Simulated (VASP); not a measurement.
# LaZn5 (P6/mmm) in VASP: notebook

Runs on LaZn5. Level: r2SCAN. Tasks: single point.

All numbers are computed with VASP 6.6.1; they aren't measurements. Logs are shortened: lines on timing, memory, paths and dates and some standing lists are left out, and cuts for length are marked.

## Step 1: The cell of the first run

The structure is hexagonal, space group P6/mmm (No. 191). Conventional cell: a = 5.414 Å, b = 5.414 Å, c = 4.218 Å, α = 90.00°, β = 90.00°, γ = 120.00°. Within 4.3 Å of La (site symmetry 6/mmm) lie 18 Zn at 3.13 to 3.43 Å and 2 La at 4.22 Å. Zn (site symmetry -6m2) has 9 Zn at 2.62 to 3.13 Å and 3 La at 3.13 Å within 3.5 Å. Zn (site symmetry mmm) has 8 Zn at 2.62 to 2.71 Å and 4 La at 3.43 Å within 3.5 Å.

## Step 2: Single point, r2SCAN

POSCAR reads:

```
LaZn5
1.0
    5.4139000864      0.0000000000      0.0000000000
   -2.7069500432      4.6885750084      0.0000000000
    0.0000000000      0.0000000000      4.2176711831
La Zn
1 5
Direct
    0.0000000000      0.0000000000      0.0000000000
    0.3333333333      0.6666666667      0.0000000000
    0.6666666667      0.3333333333      0.0000000000
    0.5000000000      0.0000000000      0.5000000000
    0.5000000000      0.5000000000      0.5000000000
    0.0000000000      0.5000000000      0.5000000000
```

INCAR.step1 reads:

```
SYSTEM = LaZn5
PREC     = Accurate       ! precision mode
ENCUT    = 520            ! plane-wave cutoff, eV
ISMEAR   = 0              ! smearing method
SIGMA    = 0.1            ! smearing width, eV
LREAL    = .False.        ! projectors in reciprocal space
LASPH    = .True.         ! aspherical terms in the spheres
NELM     = 100            ! most SCF steps
NBANDS   = 44             ! bands
GGA      = PE             ! functional
ALGO     = Normal         ! electronic algorithm
EDIFF    = 1E-4           ! SCF threshold, eV
LWAVE    = .True.         ! write WAVECAR
LCHARG   = .False.        ! write CHGCAR
```

INCAR.step2 reads:

```
SYSTEM = LaZn5
PREC     = Accurate       ! precision mode
ENCUT    = 520            ! plane-wave cutoff, eV
EDIFF    = 1E-6           ! SCF threshold, eV
ISMEAR   = 0              ! smearing method
SIGMA    = 0.1            ! smearing width, eV
LREAL    = .False.        ! projectors in reciprocal space
LASPH    = .True.         ! aspherical terms in the spheres
NELM     = 100            ! most SCF steps
ALGO     = Normal         ! electronic algorithm
ISIF     = 2              ! what is computed and relaxed
LWAVE    = .False.        ! write WAVECAR
LCHARG   = .True.         ! write CHGCAR
METAGGA  = R2SCAN         ! meta-GGA
LMIXTAU  = .True.       
LELF     = .True.         ! ELF
LVHAR    = .True.       
NBANDS   = 44             ! bands
ISTART   = 1
```

KPOINTS reads:

```
Automatic mesh
0
Gamma
  9 9 8
  0 0 0
```

Potentials or basis: VASP PAW PBE potentials, release 64 (La, Zn).

On the command line:

```bash
$ cat potpaw_PBE.64/La/POTCAR potpaw_PBE.64/Zn/POTCAR > POTCAR
$ cp INCAR.step1 INCAR
$ mpirun -np 1 vasp_std > vasp.out
$ cp INCAR.step2 INCAR
$ mpirun -np 1 vasp_std > vasp.out
```

OUTCAR:

```text
SYSTEM = LaZn5
   PREC = Accurate
   ENCUT = 520
   EDIFF = 1E-6
   ISMEAR = 0
   LREAL = .False.
   LASPH = .True.
   NELM = 100
   ISIF = 2
   METAGGA = R2SCAN
   ISTART = 1

 ion  position               nearest neighbor table
   1  0.000  0.000  0.000-   2 3.13   3 3.13   3 3.13   2 3.13   3 3.13   2 3.13
   2  0.333  0.667  0.000-   6 2.62   6 2.62   4 2.62   4 2.62   5 2.62   5 2.62   1 3.13   1 3.13
                             1 3.13
   3  0.667  0.333  0.000-   6 2.62   6 2.62   4 2.62   4 2.62   5 2.62   5 2.62   1 3.13   1 3.13
                             1 3.13
   4  0.500  0.000  0.500-   2 2.62   3 2.62   2 2.62   3 2.62   5 2.71   6 2.71   5 2.71   6 2.71

   5  0.500  0.500  0.500-   2 2.62   3 2.62   2 2.62   3 2.62   6 2.71   6 2.71   4 2.71   4 2.71

   6  0.000  0.500  0.500-   2 2.62   3 2.62   2 2.62   3 2.62   5 2.71   5 2.71   4 2.71   4 2.71

  LATTYP: Found a hexagonal cell.
 ALAT       =     5.4139000864
 C/A-ratio  =     0.7790448874

  Lattice vectors:

 A1 = (   5.4139000864,   0.0000000000,   0.0000000000)
 A2 = (  -2.7069500432,   4.6885750084,   0.0000000000)
 A3 = (   0.0000000000,   0.0000000000,   4.2176711831)

Analysis of symmetry for initial positions (statically):
=====================================================================
 Subroutine PRICEL returns:
 Original cell was already a primitive cell.

 Routine SETGRP: Setting up the symmetry group for a
 hexagonal supercell.

 Subroutine GETGRP returns: Found 24 space group operations
 (whereof 24 operations were pure point group operations)
 out of a pool of 24 trial point group operations.

The static configuration has the point symmetry D_6h.

Analysis of symmetry for dynamics (positions and initial velocities):
=====================================================================
 Subroutine PRICEL returns:
 Original cell was already a primitive cell.

 Routine SETGRP: Setting up the symmetry group for a
 hexagonal supercell.

 Subroutine GETGRP returns: Found 24 space group operations
 (whereof 24 operations were pure point group operations)
 out of a pool of 24 trial point group operations.

The dynamic configuration has the point symmetry D_6h.

 Subroutine INISYM returns: Found 24 space group operations
 (whereof 24 operations are pure point group operations),
 and found     1 'primitive' translations

----------------------------------------------------------------------------------------
[... 98 lines left out ...]
   LASPH  =      T    aspherical Exc in radial PAW
   ENCUT  =  520.0 eV  38.22 Ry    6.18 a.u.  10.07 10.07  7.84*2*pi/ulx,y,z
   NELM   =    100;   NELMIN=  2; NELMDL=  0     # of ELM steps
   EDIFF  = 0.1E-05   stopping-criterion for ELM
   LREAL  =      F    real-space projection
   EDIFFG = 0.1E-04   stopping-criterion for IOM
   NSW    =      0    number of steps for IOM
   IBRION =     -1    ionic relax: 0-MD 1-quasi-New 2-CG
   NFREE  =      0    steps in history (QN), initial steepest desc. (CG)
   ISIF   =      2    stress and relaxation
   ISYM   =      2    0-nonsym 1-usesym 2-fastsym
   POTIM  = 0.5000    time-step for ionic-motion
   TEBEG  =    0.0;   TEEND  =   0.0 temperature during run
   PSTRESS=    0.0 pullay stress
   NELECT =      71.0000    total number of electrons
   NUPDOWN=      -1.0000    fix difference up-down
   EMIN   =  10.00;   EMAX   =-10.00  energy-range for DOS
   EFERMI =   0.00;   METHOD = LEGACY
   ISMEAR =     0;   SIGMA  =   0.10  broadening in eV -4-tet -1-fermi 0-gaus
   EFERMI_NEDOS =   21; number of points for ismear=-14 and -15
   IALGO  =     38    algorithm
   IMIX   =      4    mixing-type and parameters
     AMIX     =   0.40;   BMIX     =  1.00
     AMIX_MAG =   1.60;   BMIX_MAG =  1.00
  volume/ion in A,a.u.               =      17.84       120.41
  Fermi-wavevector in a.u.,A,eV,Ry     =   1.427643  2.697854 27.730919  2.038165
  Thomas-Fermi vector in A             =   2.547791
   LORBIT       =      0    0 simple, 1 ext, 2 COOP (PROOUT), +10 PAW based schemes
   METAGGA = R2SCAN    functional components
   LHFCALC =     F    Hartree Fock is set to
   AEXX    =    0.0000 exact exchange contribution
   IVDW    =     0    specifies the selected vdW correction
   LEPSILON=     F    determine dielectric tensor
   LRPA    =     F    only Hartree local field effects (RPA)
 non-spin polarized calculation
 Gauss-broadening in eV      SIGMA  =   0.10
  energy-cutoff  :      520.00
  volume of cell :      107.06
 maximum number of plane-waves:      2910
   NGX = 21   NGY = 21   NGZ = 15

 number of electron      71.0000039 magnetization

 Free energy of the ion-electron system (eV)
  ---------------------------------------------------
  ext. energy  EPLUGINS =         0.00000000
  ---------------------------------------------------
  free energy    TOTEN  =       -76.33467900 eV

  energy without entropy =      -76.32283297  energy(sigma->0) =      -76.32875599

 E-fermi :   4.7940     XC(G=0): -12.1397

 val. band max:        4.7820232116   @ k =   0.3333   0.2222   0.0000
 cond. band min:       4.7943989012   @ k =   0.3333   0.0000   0.1250
 fundamental gap:      0.0123756896
 Fermi energy:         4.7939640921

 k-point     1 :       0.0000    0.0000    0.0000
  band No.  band energies     occupation
      1     -29.0605      2.00000
      2     -12.4929      2.00000
      3     -12.4929      2.00000
      4     -12.1733      2.00000
      5      -5.1418      2.00000
      6      -3.6691      2.00000
[... 1117 lines left out ...]
     43       7.3052      0.00000
     44       7.3052      0.00000

 [... further k-points ...]
[... 5 lines left out ...]
  --------------------------------------------------------------------------------------
  -------------------------------------------------------------------------------------
  Total        0.1730387      0.1730387      0.2046379      0.0000000     -0.0000000      0.0000000
  in kB        2.5895843      2.5895843      3.0624763      0.0000000     -0.0000000      0.0000000
  external PRESSURE =       2.7472149 kB  Pullay stress =       0.0000000 kB

 VOLUME and BASIS-vectors are now :
 -----------------------------------------------------------------------------
  energy-cutoff  :      520.00
  volume of cell :      107.06
      direct lattice vectors                 reciprocal lattice vectors
     5.413900086  0.000000000  0.000000000     0.184709726  0.106642210  0.000000000
    -2.706950043  4.688575008  0.000000000     0.000000000  0.213284420  0.000000000
     0.000000000  0.000000000  4.217671183     0.000000000  0.000000000  0.237097668

 POSITION                                       TOTAL-FORCE (eV/Angst)
 -----------------------------------------------------------------------------------
      0.00000      0.00000      0.00000        -0.000000     -0.000000      0.000000
     -0.00000      3.12572      0.00000         0.000000      0.000000      0.000000
      2.70695      1.56286      0.00000        -0.000000     -0.000000      0.000000
      2.70695      0.00000      2.10884        -0.000000     -0.000000      0.000000
      1.35348      2.34429      2.10884        -0.000000     -0.000000      0.000000
     -1.35348      2.34429      2.10884        -0.000000     -0.000000      0.000000
 -----------------------------------------------------------------------------------
    total drift:                                0.000000     -0.000000     -0.000000

  FREE ENERGIE OF THE ION-ELECTRON SYSTEM (eV)
  ---------------------------------------------------
  free  energy   TOTEN  =       -76.3346790043 eV

  energy  without entropy=      -76.3228329670  energy(sigma->0) =      -76.32875599
```

OUTCAR.step1:

```text
SYSTEM = LaZn5
   PREC = Accurate
   ENCUT = 520
   ISMEAR = 0
   LREAL = .False.
   LASPH = .True.
[... 1369 lines left out ...]
      2.70695      0.00000      2.10884        -0.000000      0.000000      0.000000
      1.35348      2.34429      2.10884        -0.000000      0.000000      0.000000
     -1.35348      2.34429      2.10884        -0.000000      0.000000      0.000000
 -----------------------------------------------------------------------------------
    total drift:                               -0.000000     -0.000000     -0.000000

  FREE ENERGIE OF THE ION-ELECTRON SYSTEM (eV)
  ---------------------------------------------------
  free  energy   TOTEN  =       -12.2673116426 eV

  energy  without entropy=      -12.2537458103  energy(sigma->0) =      -12.26052873
```

Wall time 10 min (1 thread of AMD EPYC 9R45 (Zen 5), shared host); peak memory 0.37 GiB.

What came out:

```yaml
Free_energy: -76.3347 eV
Pressure: 0.3 GPa
Band_gap_on_the_k_mesh: zero (an odd number of electrons rules out a gap without spin polarisation)
```

Levels at points of the mesh, in eV from the Fermi level:
| k point | band 32 | band 33 | band 34 | band 35 | band 36 | band 37 | band 38 | band 39 | band 40 | band 41 |
| --- | --- | --- | --- | --- | --- | --- | --- | --- | --- | --- |
| (0.00, 0.00, 0.00) | -3.04 | -3.04 | -1.20 | -0.83 | 0.02 | 0.02 | 2.36 | 2.36 | 2.43 | 2.49 |
| (0.00, 0.00, 0.50) | -2.47 | -2.17 | -2.17 | -1.20 | -1.20 | -0.33 | 0.31 | 0.31 | 2.35 | 2.46 |

Caveat: the PAW data sets were made with another functional, which shifts forces and pressure a little; spin-orbit coupling is left out, which moves the levels of the heavy elements.

## Step 3: Single point, r2SCAN

This run uses another cell than the first one, of 18.36 Å³/atom.

POSCAR, as its differences from that of step 2:

```diff
@@ -2,5 +2,5 @@
 1.0
-    5.4139000864      0.0000000000      0.0000000000
-   -2.7069500432      4.6885750084      0.0000000000
-    0.0000000000      0.0000000000      4.2176711831
+    5.4654000000      0.0000000000      0.0000000000
+   -2.7327000000      4.7331752418      0.0000000000
+    0.0000000000      0.0000000000      4.2574000000
 La Zn
```

INCAR.step1 reads:

```
SYSTEM = LaZn5
PREC = Accurate ; ENCUT = 520
ISMEAR = 0 ; SIGMA = 0.1
LREAL = .FALSE. ; LASPH = .TRUE.
NELM = 100 ; NBANDS = 44
GGA = PE ; ALGO = Normal
EDIFF = 1E-4 ; LWAVE = .TRUE.
LCHARG = .FALSE.
```

INCAR.step2 reads:

```
SYSTEM = LaZn5
PREC = Accurate ; ENCUT = 520
EDIFF = 1E-6 ; ISMEAR = 0
SIGMA = 0.1 ; LREAL = .FALSE.
LASPH = .TRUE. ; NELM = 100
ALGO = Normal ; ISIF = 2
LWAVE = .FALSE. ; LCHARG = .FALSE.
METAGGA = R2SCAN ; LMIXTAU = .TRUE.
NBANDS = 44 ; ISTART = 1
```

KPOINTS reads:

```
regular mesh
0
G
  6 6 4
  0 0 0
```

Potentials or basis: VASP PAW PBE potentials, release 64 (La, Zn).

On the command line:

```bash
$ cat potpaw_PBE.64/La/POTCAR potpaw_PBE.64/Zn/POTCAR > POTCAR
$ cp INCAR.step1 INCAR
$ mpirun -np 1 vasp_std > vasp.out
$ cp INCAR.step2 INCAR
$ mpirun -np 1 vasp_std > vasp.out
```

Wall time 5.1 min (1 thread of AMD EPYC 9R45 (Zen 5), shared host); peak memory 0.27 GiB.

The run converged. Its results:

- Free energy: -76.2995 eV
- Pressure: -2.2 GPa
- Band gap on the k mesh: zero (an odd number of electrons rules out a gap without spin polarisation)

Levels at points of the mesh, in eV from the Fermi level:
| k point | band 34 | band 35 | band 36 | band 37 | band 38 | band 39 |
| --- | --- | --- | --- | --- | --- | --- |
| (0.00, 0.00, 0.00) | -1.14 | -0.81 | 0.04 | 0.04 | 2.30 | 2.30 |
| (0.50, 0.00, 0.00) | -0.74 | 0.44 | 0.69 | 1.31 | 1.37 | 1.93 |
| (0.00, 0.00, 0.50) | -2.06 | -1.11 | -1.11 | -0.38 | 0.26 | 0.26 |
| (0.50, 0.00, 0.50) | -1.95 | -0.74 | -0.27 | 0.94 | 1.67 | 2.18 |

Caveat: the k points lie up to 0.37 Å⁻¹ apart, too coarse for converged energies and pressures of a metal; the PAW data sets were made with another functional, which shifts forces and pressure a little; spin-orbit coupling is left out, which moves the levels of the heavy elements.
